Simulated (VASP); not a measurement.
# LaS (Fm-3m) in VASP: notebook

The runs below take LaS through single point, relaxation of cell and atoms, with PBEsol+D3(BJ), PBEsol, LDA.

Program: VASP 6.6.1. These are calculated values, not measurements. Logs are shortened: lines on timing, memory, paths and dates and some standing lists are left out, and cuts for length are marked.

## Step 1: The structure

The structure is cubic, space group Fm-3m (No. 225). Conventional cell: a = 5.744 Å, b = 5.744 Å, c = 5.744 Å, α = 90.00°, β = 90.00°, γ = 90.00°. Around La (site symmetry m-3m) lie 6 S at 2.87 Å. Around S (site symmetry m-3m) lie 6 La at 2.87 Å.

## Step 2: Single point, PBEsol+D3(BJ)

INCAR

```
PREC = Accurate
ENCUT = 520
EDIFF = 1E-6
ISMEAR = -1
SIGMA = 0.1
LREAL = False
LASPH = True
NELM = 80
ALGO = Normal
ISIF = 2
LWAVE = False
LCHARG = False
GGA = PS
IVDW = 12
NBANDS = 16
```

KPOINTS

```
regular mesh
0
Gamma
  7 7 7
```

POSCAR

```
LaS
1.0
    0.0000000000      2.8717851686      2.8717851686
    2.8717851686      0.0000000000      2.8717851686
    2.8717851686      2.8717851686      0.0000000000
La S
1 1
Direct
    0.0000000000      0.0000000000      0.0000000000
    0.5000000000      0.5000000000      0.5000000000
```

Potentials or basis: VASP PAW PBE potentials, release 64 (La, S).

Started as:

```
cat potpaw_PBE.64/La/POTCAR potpaw_PBE.64/S/POTCAR > POTCAR
mpirun -np 1 vasp_std > vasp.out
```

OUTCAR:

```text
PREC = Accurate
   ENCUT = 520
   EDIFF = 1E-6
   ISMEAR = -1
   LREAL = False
   LASPH = True
   NELM = 80
   ISIF = 2
   GGA = PS
   IVDW = 12
 IVDW          = 12

 ion  position               nearest neighbor table
   1  0.000  0.000  0.000-   2 2.87   2 2.87   2 2.87   2 2.87   2 2.87   2 2.87
   2  0.500  0.500  0.500-   1 2.87   1 2.87   1 2.87   1 2.87   1 2.87   1 2.87

  LATTYP: Found a face centered cubic cell.
 ALAT       =     5.7435703372

  Lattice vectors:

 A1 = (   0.0000000000,   2.8717851686,   2.8717851686)
 A2 = (   2.8717851686,   0.0000000000,   2.8717851686)
 A3 = (   2.8717851686,   2.8717851686,   0.0000000000)

Analysis of symmetry for initial positions (statically):
=====================================================================
 Subroutine PRICEL returns:
 Original cell was already a primitive cell.

 Routine SETGRP: Setting up the symmetry group for a
 face centered cubic supercell.

 Subroutine GETGRP returns: Found 48 space group operations
 (whereof 48 operations were pure point group operations)
 out of a pool of 48 trial point group operations.

The static configuration has the point symmetry O_h .

Analysis of symmetry for dynamics (positions and initial velocities):
=====================================================================
 Subroutine PRICEL returns:
 Original cell was already a primitive cell.

 Routine SETGRP: Setting up the symmetry group for a
 face centered cubic supercell.

 Subroutine GETGRP returns: Found 48 space group operations
 (whereof 48 operations were pure point group operations)
 out of a pool of 48 trial point group operations.

The dynamic configuration has the point symmetry O_h .

 Subroutine INISYM returns: Found 48 space group operations
 (whereof 48 operations are pure point group operations),
 and found     1 'primitive' translations

----------------------------------------------------------------------------------------

                                     Primitive cell

  volume of cell :      47.3681

  direct lattice vectors                    reciprocal lattice vectors
     0.000000000  2.871785169  2.871785169    -0.174107731  0.174107731  0.174107731
     2.871785169  0.000000000  2.871785169     0.174107731 -0.174107731  0.174107731
     2.871785169  2.871785169  0.000000000     0.174107731  0.174107731 -0.174107731

  length of vectors
     4.061317534  4.061317534  4.061317534     0.301563436  0.301563436  0.301563436

  position of ions in fractional coordinates (direct lattice)
     0.000000000  0.000000000  0.000000000
     0.500000000  0.500000000  0.500000000

  ion indices of the primitive-cell ions
   primitive index   ion index
                 1           1
                 2           2

----------------------------------------------------------------------------------------

 KPOINTS: regular mesh

Automatic generation of k-mesh.
 Grid dimensions read from file:
 generate k-points for:    7    7    7

 Generating k-lattice:

  Cartesian coordinates                     Fractional coordinates (reciprocal lattice)
    -0.024872533  0.024872533  0.024872533     0.142857143  0.000000000  0.000000000
     0.024872533 -0.024872533  0.024872533     0.000000000  0.142857143  0.000000000
     0.024872533  0.024872533 -0.024872533     0.000000000  0.000000000  0.142857143

  Length of vectors
     0.043080491  0.043080491  0.043080491

  Shift w.r.t. Gamma in fractional coordinates (k-lattice)
     0.000000000  0.000000000  0.000000000

 Subroutine IBZKPT returns following result:
 ===========================================

 Found     20 irreducible k-points:

 Following reciprocal coordinates:
            Coordinates               Weight
  0.000000  0.000000  0.000000      1.000000
  0.142857  0.000000  0.000000      8.000000
  0.285714  0.000000  0.000000      8.000000
  0.428571  0.000000  0.000000      8.000000
  0.142857  0.142857  0.000000      6.000000
  0.285714  0.142857  0.000000     24.000000
[... 12 lines left out ...]
 -0.428571  0.428571  0.142857     24.000000
 -0.285714  0.428571  0.142857     24.000000
   k-points           NKPTS =     20   k-points in BZ     NKDIM =     20   number of bands    NBANDS=     16
   number of dos      NEDOS =    301   number of ions     NIONS =      2
   total plane-waves  NPLWV =  27000
   dimension x,y,z NGX =    30 NGY =   30 NGZ =   30
   dimension x,y,z NGXF=    60 NGYF=   60 NGZF=   60
   ions per type =               1   1
   NGX,Y,Z   is equivalent  to a cutoff of  12.28, 12.28, 12.28 a.u.
   NGXF,Y,Z  is equivalent  to a cutoff of  24.56, 24.56, 24.56 a.u.
 SYSTEM =  unknown system
   PREC   = accura    normal or accurate (medium, high low for compatibility)
   ISTART =      0    job   : 0-new  1-cont  2-samecut
   ICHARG =      2    charge: 1-file 2-atom 10-const
   ISPIN  =      1    spin polarized calculation?
   LNONCOLLINEAR =      F non collinear calculations
   LSORBIT =      F    spin-orbit coupling
[... 113 lines left out ...]
      5      -4.0825      2.00000
      6       4.8756      2.00000
[... 8 lines left out ...]
     15      11.8099      0.00000
     16      11.8614      0.00000

 k-point     6 :       0.2857    0.1429    0.0000
  band No.  band energies     occupation
      1     -23.4134      2.00000
      2      -7.8326      2.00000
      3      -7.0900      2.00000
      4      -7.0680      2.00000
      5      -3.6304      2.00000
      6       4.3041      2.00000
[... 8 lines left out ...]
     15      11.7924      0.00000
     16      11.9712      0.00000

 k-point     7 :       0.4286    0.1429    0.0000
  band No.  band energies     occupation
      1     -23.3753      2.00000
      2      -8.2514      2.00000
      3      -7.1290      2.00000
      4      -7.1046      2.00000
      5      -3.2050      2.00000
      6       3.9950      2.00000
[... 8 lines left out ...]
     15      11.7692      0.00000
     16      12.1253      0.00000

 k-point     8 :      -0.4286    0.1429    0.0000
  band No.  band energies     occupation
      1     -23.3634      2.00000
      2      -8.3743      2.00000
      3      -7.1953      2.00000
      4      -7.0693      2.00000
      5      -3.0291      2.00000
      6       3.7737      2.00000
[... 8 lines left out ...]
     15      11.7585      0.00000
     16      12.3483      0.00000

 k-point     9 :      -0.2857    0.1429    0.0000
  band No.  band energies     occupation
      1     -23.3869      2.00000
      2      -8.1601      2.00000
      3      -7.2013      2.00000
      4      -7.0099      2.00000
      5      -3.2069      2.00000
      6       3.9388      2.00000
[... 8 lines left out ...]
     15      11.7603      0.00000
     16      12.2255      0.00000
[... 96 lines left out ...]
 k-point    15 :       0.4286    0.4286    0.0000
  band No.  band energies     occupation
      1     -23.3467      2.00000
      2      -7.8489      2.00000
      3      -7.2972      2.00000
      4      -7.2972      2.00000
      5      -4.4039      2.00000
      6       5.5570      2.00000
[... 8 lines left out ...]
     15      11.9745      0.00000
     16      12.0804      0.00000

 k-point    16 :      -0.4286    0.4286    0.0000
  band No.  band energies     occupation
      1     -23.3401      2.00000
      2      -7.7885      2.00000
      3      -7.5215      2.00000
      4      -7.2792      2.00000
      5      -4.2549      2.00000
      6       5.5751      2.00000
[... 8 lines left out ...]
     15      11.7670      0.00000
     16      12.0701      0.00000

 k-point    17 :       0.4286    0.2857    0.1429
  band No.  band energies     occupation
      1     -23.3812      2.00000
      2      -8.0075      2.00000
      3      -7.2731      2.00000
      4      -7.0957      2.00000
      5      -3.5130      2.00000
      6       4.2470      2.00000
[... 8 lines left out ...]
     15      11.7486      0.00000
     16      12.1116      0.00000

 k-point    18 :      -0.4286    0.2857    0.1429
  band No.  band energies     occupation
      1     -23.3551      2.00000
      2      -8.1310      2.00000
      3      -7.3742      2.00000
      4      -7.1758      2.00000
      5      -3.4268      2.00000
      6       4.2345      2.00000
[... 8 lines left out ...]
     15      11.7141      0.00000
     16      12.2339      0.00000

 k-point    19 :      -0.4286    0.4286    0.1429
  band No.  band energies     occupation
      1     -23.3447      2.00000
      2      -7.8562      2.00000
      3      -7.3997      2.00000
      4      -7.3936      2.00000
      5      -3.9748      2.00000
      6       5.0131      2.00000
[... 8 lines left out ...]
     15      11.7144      0.00000
     16      12.1421      0.00000

 k-point    20 :      -0.2857    0.4286    0.1429
  band No.  band energies     occupation
      1     -23.3414      2.00000
      2      -7.8187      2.00000
      3      -7.6204      2.00000
      4      -7.3349      2.00000
      5      -3.7367      2.00000
      6       4.5269      2.00000
[... 8 lines left out ...]
     15      11.6964      0.00000
     16      12.2062      0.00000

------------------------ aborting loop because EDIFF is reached ----------------------------------------

 Edisp (eV)   -0.91521

 E8    (eV) :    -0.6558

  FORCE on cell =-STRESS in cart. coord.  units (eV):
  Direction    XX          YY          ZZ          XY          YZ          ZX
  --------------------------------------------------------------------------------------
  -------------------------------------------------------------------------------------
  Total      -0.03215    -0.03215    -0.03215     0.00000     0.00000     0.00000
  in kB      -1.08732    -1.08732    -1.08732     0.00000     0.00000     0.00000
  external pressure =       -1.09 kB  Pullay stress =        0.00 kB

 VOLUME and BASIS-vectors are now :
 -----------------------------------------------------------------------------
  energy-cutoff  :      520.00
  volume of cell :       47.37
      direct lattice vectors                 reciprocal lattice vectors
     0.000000000  2.871785169  2.871785169    -0.174107731  0.174107731  0.174107731
     2.871785169  0.000000000  2.871785169     0.174107731 -0.174107731  0.174107731
     2.871785169  2.871785169  0.000000000     0.174107731  0.174107731 -0.174107731

 POSITION                                       TOTAL-FORCE (eV/Angst)
 -----------------------------------------------------------------------------------
      0.00000      0.00000      0.00000         0.000000      0.000000      0.000000
      2.87179      2.87179      2.87179        -0.000000     -0.000000     -0.000000
 -----------------------------------------------------------------------------------
    total drift:                               -0.000000      0.000000      0.000000

  FREE ENERGIE OF THE ION-ELECTRON SYSTEM (eV)
  ---------------------------------------------------
  free  energy   TOTEN  =       -15.1092185948 eV

  energy  without entropy=      -15.0702939497  energy(sigma->0) =      -15.08975627
```

Run time: 20 s. Hardware: 1 thread of Intel Xeon 6975P-C, shared host; peak memory 0.19 GiB.

What came out:

| Quantity | Value |
| --- | --- |
| Free energy | -15.1092 eV |
| Pressure | -0.1 GPa |
| Band gap on the k mesh | none (metal or under the smearing width) |
| Dispersion energy per atom | -0.458 eV |

Caveat: the PAW data sets were made with another functional, which shifts forces and pressure a little; pairwise dispersion overbinds metals, which lowers pressure and volume. The run has no spin-orbit coupling, so splittings on La are missing.

## Step 3: Single point, PBEsol

This run uses another cell than the first one, of 24.49 Å³/atom, 1.034 times its volume.

Changes to INCAR since step 2:

```diff
@@ -7,3 +7,3 @@
 LASPH = True
-NELM = 80
+NELM = 60
 ALGO = Normal
@@ -13,3 +13,2 @@
 GGA = PS
-IVDW = 12
 NBANDS = 16
```

KPOINTS is that of step 2.

POSCAR

```
LaS
1.0
    0.0000000000      2.9041800628      2.9041800628
    2.9041800628      0.0000000000      2.9041800628
    2.9041800628      2.9041800628      0.0000000000
La S
1 1
Direct
    0.0000000000      0.0000000000      0.0000000000
    0.5000000000      0.5000000000      0.5000000000
```

Potentials or basis: VASP PAW PBE potentials, release 64 (La, S).

Started as:

```
cat potpaw_PBE.64/La/POTCAR potpaw_PBE.64/S/POTCAR > POTCAR
mpirun -np 1 vasp_std > vasp.out
```

Wall time 16 s (1 thread of Intel Xeon 6975P-C, shared host); peak memory 0.19 GiB.

Results (log left out):

| Item | Value |
| --- | --- |
| Free energy | -14.2093 eV |
| Pressure | -0.1 GPa |
| Band gap on the k mesh | none (metal or under the smearing width) |

Levels at points of the mesh, in eV from the Fermi level:
```
           k point  band 5  band 6  band 7  band 8  band 9  band 10  band 11  band 12
(0.00, 0.00, 0.00)  -13.94   -3.28   -3.28   -3.28    0.12     0.12     0.12     1.13
```

Caveat: the PAW data sets were made with another functional, which shifts forces and pressure a little.

## Step 4: Single point, LDA

This run uses another cell than the first one, of 24.01 Å³/atom, 1.014 times its volume.

INCAR

```
ALGO = Normal
EDIFF = 1E-6
ENCUT = 520
GGA = CA
ISIF = 2
ISMEAR = -1
LASPH = True
LCHARG = True
LELF = True
LREAL = False
LVHAR = True
LWAVE = False
NBANDS = 16
NELM = 80
PREC = Accurate
SIGMA = 0.1
```

KPOINTS

```
k-points
0
Gamma
  7 7 7
```

POSCAR

```
LaS
1.0
    0.0000000000      2.8850565536      2.8850565536
    2.8850565536      0.0000000000      2.8850565536
    2.8850565536      2.8850565536      0.0000000000
La S
1 1
Direct
    0.0000000000      0.0000000000      0.0000000000
    0.5000000000      0.5000000000      0.5000000000
```

Potentials or basis: VASP PAW LDA potentials, release 64 (La, S).

Started as:

```
cat potpaw_LDA.64/La/POTCAR potpaw_LDA.64/S/POTCAR > POTCAR
mpirun -np 1 vasp_std > vasp.out
```

It took 14 s on 1 thread of Intel Xeon 6975P-C, shared host; peak memory 0.16 GiB.

It converged, with:

```yaml
Free_energy: -14.8224 eV
Pressure: 0.0 GPa
Band_gap_on_the_k_mesh: none (metal or under the smearing width)
```

Levels at points of the mesh, in eV from the Fermi level:
```csv
k point,band 5,band 6,band 7,band 8,band 9,band 10,band 11,band 12
"(0.00, 0.00, 0.00)",-13.88,-3.24,-3.24,-3.24,0.14,0.14,0.14,1.18
```

## Step 5: Relaxation of cell and atoms, PBEsol+D3(BJ)

This run uses another cell than the first one, of 25.08 Å³/atom, 1.059 times its volume.

INCAR

```
PREC     = Accurate       # precision mode
ENCUT    = 600            # plane-wave cutoff, eV
EDIFF    = 1E-6           # SCF threshold, eV
ISMEAR   = -1             # smearing method
SIGMA    = 0.1            # smearing width, eV
LREAL    = F              # projectors in reciprocal space
LASPH    = T              # aspherical terms in the spheres
NELM     = 60             # most SCF steps
ALGO     = Normal         # electronic algorithm
ISIF     = 3              # what is computed and relaxed
LWAVE    = F              # write WAVECAR
LCHARG   = F              # write CHGCAR
GGA      = PS             # functional
IVDW     = 12             # dispersion correction
IBRION   = 2              # ionic algorithm
NSW      = 80             # ionic steps
EDIFFG   = -0.05          # ionic threshold
```

KPOINTS

```
Automatic mesh
0
Gamma
  7 7 7
```

POSCAR

```
LaS
1.0
    0.0000000000      2.9270000000      2.9270000000
    2.9270000000      0.0000000000      2.9270000000
    2.9270000000      2.9270000000      0.0000000000
La S
1 1
Direct
    0.0000000000      0.0000000000      0.0000000000
    0.5000000000      0.5000000000      0.5000000000
```

Potentials or basis: VASP PAW PBE potentials, release 64 (La, S).

Started as:

```
cat potpaw_PBE.64/La/POTCAR potpaw_PBE.64/S/POTCAR > POTCAR
mpirun -np 1 vasp_std > vasp.out
```

It took 58 s on 1 thread of Intel Xeon 6975P-C, shared host; peak memory 0.24 GiB.

It converged, with:

| Property | Result |
| --- | --- |
| Free energy | -15.1100 eV |
| Relaxed volume | 23.70 Å³/atom |
| Relaxed cell | a = 4.062 Å, b = 4.062 Å, c = 4.062 Å, α = 60.00°, β = 60.00°, γ = 60.00° |
| Space group after relaxing (to 0.05 Å) | Fm-3m (No. 225) |
| Energy gained by relaxing | 22.9 meV/atom |
| Ionic steps | 3 |
| Pressure after relaxing | -0.1 GPa |
| Band gap on the k mesh | none (metal or under the smearing width) |
| Dispersion energy per atom | -0.457 eV |

Step by step:
```
step  energy change (eV)  largest force (eV/Å)  pressure (GPa)  volume (Å³)
   1              0.0000                0.0000           -4.95        50.15
   2              0.0020                0.0000            5.94        44.74
   3             -0.0458                0.0000           -0.13        47.39
```

Final structure:
```yaml
crystal:
  lattice:
    - [0.00000, 2.87231, 2.87231]
    - [2.87231, 0.00000, 2.87231]
    - [2.87231, 2.87231, 0.00000]
  atoms:
    - { symbol: La, position: [0.00000, 0.00000, 0.00000] }
    - { symbol: S, position: [0.50000, 0.50000, 0.50000] }
```

Levels at points of the mesh, in eV from the Fermi level:
| k point | band 4 | band 5 | band 6 | band 7 | band 8 | band 9 | band 10 | band 11 | band 12 |
| --- | --- | --- | --- | --- | --- | --- | --- | --- | --- |
| (0.00, 0.00, 0.00) | -16.36 | -13.99 | -3.27 | -3.27 | -3.27 | 0.11 | 0.11 | 0.11 | 1.16 |

Caveat: the PAW data sets were made with another functional, which shifts forces and pressure a little; pairwise dispersion overbinds metals, which lowers pressure and volume; the relaxation stopped at a loose force limit of 0.05 eV/Å, so its end isn't a converged minimum. The run has no spin-orbit coupling, so splittings on La are missing.

## Step 6: Overview

| task | level | potentials or basis | cell | cutoff (eV) | gap on the mesh (eV) | pressure (GPa) |
| --- | --- | --- | --- | --- | --- | --- |
| single point | PBEsol+D3(BJ) | VASP PAW PBE potentials, release 64 (La, S) | Fm-3m, 23.68 Å³/atom | 520 | none | -0.1 |
| single point | PBEsol | VASP PAW PBE potentials, release 64 (La, S) | Fm-3m, 24.49 Å³/atom | 520 | none | -0.1 |
| single point | LDA | VASP PAW LDA potentials, release 64 (La, S) | Fm-3m, 24.01 Å³/atom | 520 | none | 0.0 |
| relaxation of cell and atoms | PBEsol+D3(BJ) | VASP PAW PBE potentials, release 64 (La, S) | relaxed | 600 | none | -0.1 |

Alike in all rows: no spin polarisation; k mesh 7 × 7 × 7; smearing fermi-dirac 0.1 eV.

Caveats: the PAW data sets were made with another functional, which shifts forces and pressure a little (some runs); pairwise dispersion overbinds metals, which lowers pressure and volume (some runs); the relaxation stopped at a loose force limit of 0.05 eV/Å, so its end isn't a converged minimum (some runs).

Total energies depend on the potentials used, so only differences within one code and one set of settings carry meaning.
